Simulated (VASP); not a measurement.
Here is a VASP 6.6.1 calculation.

Contents of POSCAR:

```
Si
1.0
   -3.3254442900      3.3254442900      1.9223856600
    3.3254442900     -3.3254442900      1.9223856600
    3.3254442900      3.3254442900     -1.9223856600
Si
4
Direct
    0.8211989400      0.1788010600      0.0000000000
    0.1788010600      0.8211989400      0.0000000000
    0.8211989400      0.8211989400      0.6423978800
    0.1788010600      0.1788010600      0.3576021200
```

INCAR.step1

```
SYSTEM = Si
PREC = Accurate
ENCUT = 520
EDIFF = 1E-5
ISMEAR = -1
SIGMA = 0.05
LREAL = .FALSE.
LASPH = .TRUE.
NELM = 80
ALGO = Normal
ISIF = 2
LWAVE = .TRUE.
LCHARG = .FALSE.
NBANDS = 16
GGA = PE
```

File INCAR.step2:

```
SYSTEM = Si
PREC = Accurate
ENCUT = 520
EDIFF = 1E-6
ISMEAR = -1
SIGMA = 0.05
LREAL = .FALSE.
LASPH = .TRUE.
NELM = 80
ALGO = Normal
ISIF = 2
LWAVE = .FALSE.
LCHARG = .FALSE.
GGA = PE
LHFCALC = .TRUE.
AEXX = 0.25
HFSCREEN = 0.4
PRECFOCK = Normal
NBANDS = 16
ISTART = 1
```

Contents of KPOINTS:

```
regular mesh
0
G
  4 4 4
  0 0 0
```

Potentials or basis: VASP PAW PBE potentials, release 64 (Si).

Run with:

```console
$ cat potpaw_PBE.64/Si/POTCAR > POTCAR
$ cp INCAR.step1 INCAR
$ mpirun -np 1 vasp_std > vasp.out
$ cp INCAR.step2 INCAR
$ mpirun -np 1 vasp_std > vasp.out
```

Task: What does it give for the largest force?

Result: 0.027 eV/Å.

Task: Estimate the pressure.

Result: 0.2 GPa.

Stress tensor (GPa, compression positive):
```
-0.11  0.00  0.00
 0.00 -0.11  0.00
 0.00  0.00  0.72
```

Caveat: the k points lie up to 0.47 Å⁻¹ apart; the PAW data sets were made with another functional, which shifts forces and pressure a little.

Time and hardware: a run of the VASP calculation behind this (4 atoms in its input) took 29 min of wall time on one MPI rank of AMD EPYC 7R43 (Zen 3). The host was shared with other jobs.
